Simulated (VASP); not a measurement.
# TaNiTe5 (Cmcm) in VASP: single point with PBEsol

Aim: the single point of TaNiTe5 with PBEsol.

Program: VASP 6.6.1. These are calculated values, not measurements. Logs are shortened: lines on timing, memory, paths and dates and some standing lists are left out, and cuts for length are marked.

## 1. The cell of the first run

Symmetry: Cmcm, No. 63, orthorhombic system. The conventional cell has a = 3.707 Å, b = 13.896 Å, c = 15.126 Å, α = 90.00°, β = 90.00°, γ = 90.00°. Within 3.8 Å of Ta (site symmetry m2m) lie 8 Te at 2.83 to 2.94 Å and 2 Ta at 3.71 Å. Within 3.4 Å of Ni (site symmetry 2/m) lie 6 Te at 2.57 to 2.58 Å. Te (site symmetry m) has 2 Ni at 2.58 Å and 1 Ta at 2.94 Å and 9 Te at 3.35 to 3.80 Å within 3.8 Å. Te (site symmetry m) has 1 Ni at 2.57 Å and 2 Ta at 2.86 Å and 3 Te at 3.19 to 3.48 Å within 3.5 Å. Te (site symmetry m2m) has 2 Ta at 2.83 Å and 6 Te at 3.35 to 3.71 Å within 3.8 Å.

## 2. Single point, PBEsol

The input, INCAR:

```
PREC = Accurate ; ENCUT = 520
EDIFF = 1E-6 ; ISMEAR = 0
SIGMA = 0.1 ; LREAL = False
LASPH = True ; NELM = 80
ALGO = Normal ; ISIF = 2
LWAVE = False ; LCHARG = False
GGA = PS ; NBANDS = 64
```

The input, KPOINTS:

```
Automatic mesh
0
Gamma
  6 6 2
```

The input, POSCAR:

```
TaNiTe5
1.0
    1.8537218800     -6.9479783700      0.0000000000
    1.8537218800      6.9479783700      0.0000000000
    0.0000000000      0.0000000000     15.1256530700
Ta Ni Te
2 2 10
Direct
    0.4911141700      0.5088858300      0.2500000000
    0.5088858300      0.4911141700      0.7500000000
    0.0000000000      0.0000000000      0.5000000000
    0.0000000000      0.0000000000      0.0000000000
    0.5999825400      0.4000174600      0.5747081600
    0.9021815600      0.0978184400      0.6444669000
    0.4000174600      0.5999825400      0.4252918400
    0.4000174600      0.5999825400      0.0747081600
    0.5999825400      0.4000174600      0.9252918400
    0.8368763400      0.1631236600      0.2500000000
    0.0978184400      0.9021815600      0.1444669000
    0.1631236600      0.8368763400      0.7500000000
    0.9021815600      0.0978184400      0.8555331000
    0.0978184400      0.9021815600      0.3555331000
```

Potentials or basis: VASP PAW PBE potentials, release 64 (Ta_pv, Ni, Te).

Command:

```
$ cat potpaw_PBE.64/Ta_pv/POTCAR potpaw_PBE.64/Ni/POTCAR potpaw_PBE.64/Te/POTCAR > POTCAR
$ mpirun -np 1 vasp_std > vasp.out
```

OUTCAR:

```text
PREC = Accurate
   ENCUT = 520
   EDIFF = 1E-6
   ISMEAR = 0
   LREAL = False
   LASPH = True
   NELM = 80
   ISIF = 2
   GGA = PS

 ion  position               nearest neighbor table
   1  0.491  0.509  0.250-  10 2.83  10 2.83  11 2.86  11 2.86  14 2.86  14 2.86   8 2.94   7 2.94

   2  0.509  0.491  0.750-  12 2.83  12 2.83  13 2.86   6 2.86   6 2.86  13 2.86   9 2.94   5 2.94

   3  0.000  0.000  0.500-   6 2.57  14 2.57   5 2.58   7 2.58   5 2.58   7 2.58
   4  0.000  0.000  0.000-  11 2.57  13 2.57   9 2.58   8 2.58   9 2.58   8 2.58
   5  0.600  0.400  0.575-   3 2.58   3 2.58   2 2.94  12 3.35  12 3.35   6 3.48   6 3.48   7 3.58
[... 8 lines left out ...]
  10  0.837  0.163  0.250-   1 2.83   1 2.83   8 3.35   7 3.35   7 3.35   8 3.35
  11  0.098  0.902  0.144-   4 2.57   1 2.86   1 2.86  14 3.19   8 3.48   8 3.48
  12  0.163  0.837  0.750-   2 2.83   2 2.83   9 3.35   5 3.35   5 3.35   9 3.35
  13  0.902  0.098  0.856-   4 2.57   2 2.86   2 2.86   6 3.19   9 3.48   9 3.48
  14  0.098  0.902  0.356-   3 2.57   1 2.86   1 2.86  11 3.19   7 3.48   7 3.48

  LATTYP: Found a base centered orthorhombic cell.
 ALAT       =     3.7074437600
 B/A-ratio  =     3.7481234078
 C/A-ratio  =     4.0798064783

  Lattice vectors:

 A1 = (   1.8537218800,  -6.9479783700,   0.0000000000)
 A2 = (   1.8537218800,   6.9479783700,   0.0000000000)
 A3 = (   0.0000000000,   0.0000000000,  15.1256530700)

Analysis of symmetry for initial positions (statically):
=====================================================================
 Subroutine PRICEL returns:
 Original cell was already a primitive cell.

 Routine SETGRP: Setting up the symmetry group for a
 base centered orthorhombic supercell.

 Subroutine GETGRP returns: Found  8 space group operations
 (whereof  4 operations were pure point group operations)
 out of a pool of  8 trial point group operations.

The static configuration has the point symmetry C_2h.
 The point group associated with its full space group is D_2h.

Analysis of symmetry for dynamics (positions and initial velocities):
=====================================================================
 Subroutine PRICEL returns:
 Original cell was already a primitive cell.

 Routine SETGRP: Setting up the symmetry group for a
 base centered orthorhombic supercell.

 Subroutine GETGRP returns: Found  8 space group operations
 (whereof  4 operations were pure point group operations)
 out of a pool of  8 trial point group operations.

The dynamic configuration has the point symmetry C_2h.
 The point group associated with its full space group is D_2h.

 Subroutine INISYM returns: Found  8 space group operations
 (whereof  4 operations are pure point group operations),
 and found     1 'primitive' translations

----------------------------------------------------------------------------------------

                                     Primitive cell

  volume of cell :     389.6253

  direct lattice vectors                    reciprocal lattice vectors
     1.853721880 -6.947978370  0.000000000     0.269727625 -0.071963379  0.000000000
     1.853721880  6.947978370  0.000000000     0.269727625  0.071963379  0.000000000
     0.000000000  0.000000000 15.125653070     0.000000000  0.000000000  0.066112848

  length of vectors
     7.191014410  7.191014410 15.125653070     0.279162533  0.279162533  0.066112848

  position of ions in fractional coordinates (direct lattice)
     0.491114170  0.508885830  0.250000000
     0.508885830  0.491114170  0.750000000
     0.000000000  0.000000000  0.500000000
     0.000000000  0.000000000  0.000000000
     0.599982540  0.400017460  0.574708160
     0.902181560  0.097818440  0.644466900
     0.400017460  0.599982540  0.425291840
     0.400017460  0.599982540  0.074708160
     0.599982540  0.400017460  0.925291840
     0.836876340  0.163123660  0.250000000
     0.097818440  0.902181560  0.144466900
     0.163123660  0.836876340  0.750000000
     0.902181560  0.097818440  0.855533100
     0.097818440  0.902181560  0.355533100

  ion indices of the primitive-cell ions
   primitive index   ion index
                 1           1
                 2           2
                 3           3
                 4           4
                 5           5
                 6           6
                 7           7
                 8           8
                 9           9
                10          10
                11          11
                12          12
                13          13
                14          14

----------------------------------------------------------------------------------------

 KPOINTS: Automatic mesh

Automatic generation of k-mesh.
 Grid dimensions read from file:
 generate k-points for:    6    6    2

 Generating k-lattice:

  Cartesian coordinates                     Fractional coordinates (reciprocal lattice)
     0.044954604 -0.011993896  0.000000000     0.166666667 -0.000000000  0.000000000
     0.044954604  0.011993896  0.000000000    -0.000000000  0.166666667  0.000000000
     0.000000000  0.000000000  0.033056424     0.000000000  0.000000000  0.500000000

  Length of vectors
     0.046527089  0.046527089  0.033056424

  Shift w.r.t. Gamma in fractional coordinates (k-lattice)
     0.000000000  0.000000000  0.000000000

 Subroutine IBZKPT returns following result:
 ===========================================

 Found     26 irreducible k-points:

 Following reciprocal coordinates:
            Coordinates               Weight
  0.000000  0.000000  0.000000      1.000000
  0.166667  0.000000  0.000000      4.000000
  0.333333  0.000000  0.000000      4.000000
  0.500000  0.000000  0.000000      2.000000
  0.166667  0.166667  0.000000      2.000000
  0.333333  0.166667  0.000000      4.000000
[... 16 lines left out ...]
  0.333333  0.333333  0.500000      2.000000
  0.500000  0.333333  0.500000      4.000000
 [... further k-points ...]
   k-points           NKPTS =     26   k-points in BZ     NKDIM =     26   number of bands    NBANDS=     64
   number of dos      NEDOS =    301   number of ions     NIONS =     14
   total plane-waves  NPLWV = 326592
   dimension x,y,z NGX =    54 NGY =   54 NGZ =  112
   dimension x,y,z NGXF=   108 NGYF=  108 NGZF=  224
   ions per type =               2   2  10
   NGX,Y,Z   is equivalent  to a cutoff of  12.48, 12.48, 12.31 a.u.
   NGXF,Y,Z  is equivalent  to a cutoff of  24.97, 24.97, 24.62 a.u.
 SYSTEM =  unknown system
   PREC   = accura    normal or accurate (medium, high low for compatibility)
   ISTART =      0    job   : 0-new  1-cont  2-samecut
   ICHARG =      2    charge: 1-file 2-atom 10-const
   ISPIN  =      1    spin polarized calculation?
   LNONCOLLINEAR =      F non collinear calculations
   LSORBIT =      F    spin-orbit coupling
   LASPH  =      T    aspherical Exc in radial PAW
   ENCUT  =  520.0 eV  38.22 Ry    6.18 a.u.  13.37 13.37 28.12*2*pi/ulx,y,z
   NELM   =     80;   NELMIN=  2; NELMDL= -5     # of ELM steps
   EDIFF  = 0.1E-05   stopping-criterion for ELM
   LREAL  =      F    real-space projection
   EDIFFG = 0.1E-04   stopping-criterion for IOM
   NSW    =      0    number of steps for IOM
   IBRION =     -1    ionic relax: 0-MD 1-quasi-New 2-CG
   NFREE  =      0    steps in history (QN), initial steepest desc. (CG)
   ISIF   =      2    stress and relaxation
   ISYM   =      2    0-nonsym 1-usesym 2-fastsym
   POTIM  = 0.5000    time-step for ionic-motion
   TEBEG  =    0.0;   TEEND  =   0.0 temperature during run
   PSTRESS=    0.0 pullay stress
   NELECT =     102.0000    total number of electrons
   NUPDOWN=      -1.0000    fix difference up-down
   EMIN   =  10.00;   EMAX   =-10.00  energy-range for DOS
   EFERMI =   0.00;   METHOD = LEGACY
   ISMEAR =     0;   SIGMA  =   0.10  broadening in eV -4-tet -1-fermi 0-gaus
   EFERMI_NEDOS =   21; number of points for ismear=-14 and -15
   IALGO  =     38    algorithm
   IMIX   =      4    mixing-type and parameters
     AMIX     =   0.40;   BMIX     =  1.00
     AMIX_MAG =   1.60;   BMIX_MAG =  1.00
  volume/ion in A,a.u.               =      27.83       187.81
  Fermi-wavevector in a.u.,A,eV,Ry     =   1.047271  1.979056 14.922557  1.096777
  Thomas-Fermi vector in A             =   2.182144
   LORBIT       =      0    0 simple, 1 ext, 2 COOP (PROOUT), +10 PAW based schemes
   GGA     = PS    functional components
   LHFCALC =     F    Hartree Fock is set to
   AEXX    =    0.0000 exact exchange contribution
   IVDW    =     0    specifies the selected vdW correction
   LEPSILON=     F    determine dielectric tensor
   LRPA    =     F    only Hartree local field effects (RPA)
 non-spin polarized calculation
 Gauss-broadening in eV      SIGMA  =   0.10
  energy-cutoff  :      520.00
  volume of cell :      389.63
 maximum number of plane-waves:     10534
 NGX is ok and might be reduce to    54
   NGX = 27   NGY = 27   NGZ = 57

 number of electron     102.0000018 magnetization

 Free energy of the ion-electron system (eV)
  ---------------------------------------------------
  ext. energy  EPLUGINS =         0.00000000
  ---------------------------------------------------
  free energy    TOTEN  =       -76.80141228 eV

  energy without entropy =      -76.76489659  energy(sigma->0) =      -76.78315443

 E-fermi :   5.9819     XC(G=0):  -9.7550

 val. band max:        5.9727306210   @ k =   0.5000   0.3333   0.5000
 cond. band min:       5.9871324159   @ k =  -0.3333   0.1667   0.5000
 fundamental gap:      0.0144017949
 Fermi energy:         5.9819197860

 k-point     1 :       0.0000    0.0000    0.0000
  band No.  band energies     occupation
      1     -28.8436      2.00000
      2     -28.8436      2.00000
      3     -28.8350      2.00000
      4     -28.8350      2.00000
      5     -28.7364      2.00000
      6     -28.7363      2.00000
[... 1573 lines left out ...]
     62       8.6530      0.00000
     63       8.8281      0.00000

 [... further k-points ...]

 [bands above 63 left out]

------------------------ aborting loop because EDIFF is reached ----------------------------------------

  FORCE on cell =-STRESS in cart. coord.  units (eV):
  Direction    XX          YY          ZZ          XY          YZ          ZX
  --------------------------------------------------------------------------------------
  -------------------------------------------------------------------------------------
  Total       -6.7805563     -5.1663213     -4.8402375      0.0000000      0.0000000      0.0000000
  in kB      -27.8823097    -21.2444175    -19.9035291      0.0000000      0.0000000      0.0000000
  external PRESSURE =     -23.0100855 kB  Pullay stress =       0.0000000 kB

 VOLUME and BASIS-vectors are now :
 -----------------------------------------------------------------------------
  energy-cutoff  :      520.00
  volume of cell :      389.63
      direct lattice vectors                 reciprocal lattice vectors
     1.853721880 -6.947978370  0.000000000     0.269727625 -0.071963379  0.000000000
     1.853721880  6.947978370  0.000000000     0.269727625  0.071963379  0.000000000
     0.000000000  0.000000000 15.125653070     0.000000000  0.000000000  0.066112848

 POSITION                                       TOTAL-FORCE (eV/Angst)
 -----------------------------------------------------------------------------------
      1.85372      0.12348      3.78141         0.000000      0.055747      0.000000
      1.85372     -0.12348     11.34424         0.000000     -0.055747      0.000000
      0.00000      0.00000      7.56283        -0.000000      0.000000      0.000000
      0.00000      0.00000      0.00000         0.000000      0.000000      0.000000
      1.85372     -1.38935      8.69284         0.000000      0.236898      0.109675
      1.85372     -5.58870      9.74798         0.000000     -0.135696      0.044180
      1.85372      1.38935      6.43282         0.000000     -0.236898     -0.109675
      1.85372      1.38935      1.13001         0.000000     -0.236898      0.109675
      1.85372     -1.38935     13.99564         0.000000      0.236898     -0.109675
      1.85372     -4.68122      3.78141         0.000000     -0.088582      0.000000
      1.85372      5.58870      2.18516         0.000000      0.135696      0.044180
      1.85372      4.68122     11.34424         0.000000      0.088582      0.000000
      1.85372     -5.58870     12.94050         0.000000     -0.135696     -0.044180
      1.85372      5.58870      5.37767         0.000000      0.135696     -0.044180
 -----------------------------------------------------------------------------------
    total drift:                                0.000000     -0.000000     -0.000000

  FREE ENERGIE OF THE ION-ELECTRON SYSTEM (eV)
  ---------------------------------------------------
  free  energy   TOTEN  =       -76.8014122782 eV

  energy  without entropy=      -76.7648965870  energy(sigma->0) =      -76.78315443
```

Run time: 71 min. Hardware: 1 thread of Intel Xeon 8259CL, shared host; peak memory 1 GiB.

Results:

```yaml
Free_energy: -76.8014 eV
Pressure: -2.3 GPa
Largest_force: 0.261 eV/Å
Band_gap_on_the_k_mesh: zero (bands 51 and 52 overlap by 1.72 eV)
```

Forces in eV/Å, atoms in the order of the input:
```
Ta   0.000  0.056  0.000
Ta   0.000 -0.056  0.000
Ni   0.000  0.000  0.000
Ni   0.000  0.000  0.000
Te   0.000  0.237  0.110
Te   0.000 -0.136  0.044
Te   0.000 -0.237 -0.110
Te   0.000 -0.237  0.110
Te   0.000  0.237 -0.110
Te   0.000 -0.089  0.000
Te   0.000  0.136  0.044
Te   0.000  0.089  0.000
Te   0.000 -0.136 -0.044
Te   0.000  0.136 -0.044
```

Caveat: the PAW data sets were made with another functional, which shifts forces and pressure a little; spin-orbit coupling is left out, which moves the levels of the heavy elements. Spin polarisation is off, so any magnetic state and its effect on volume and gap are missing.
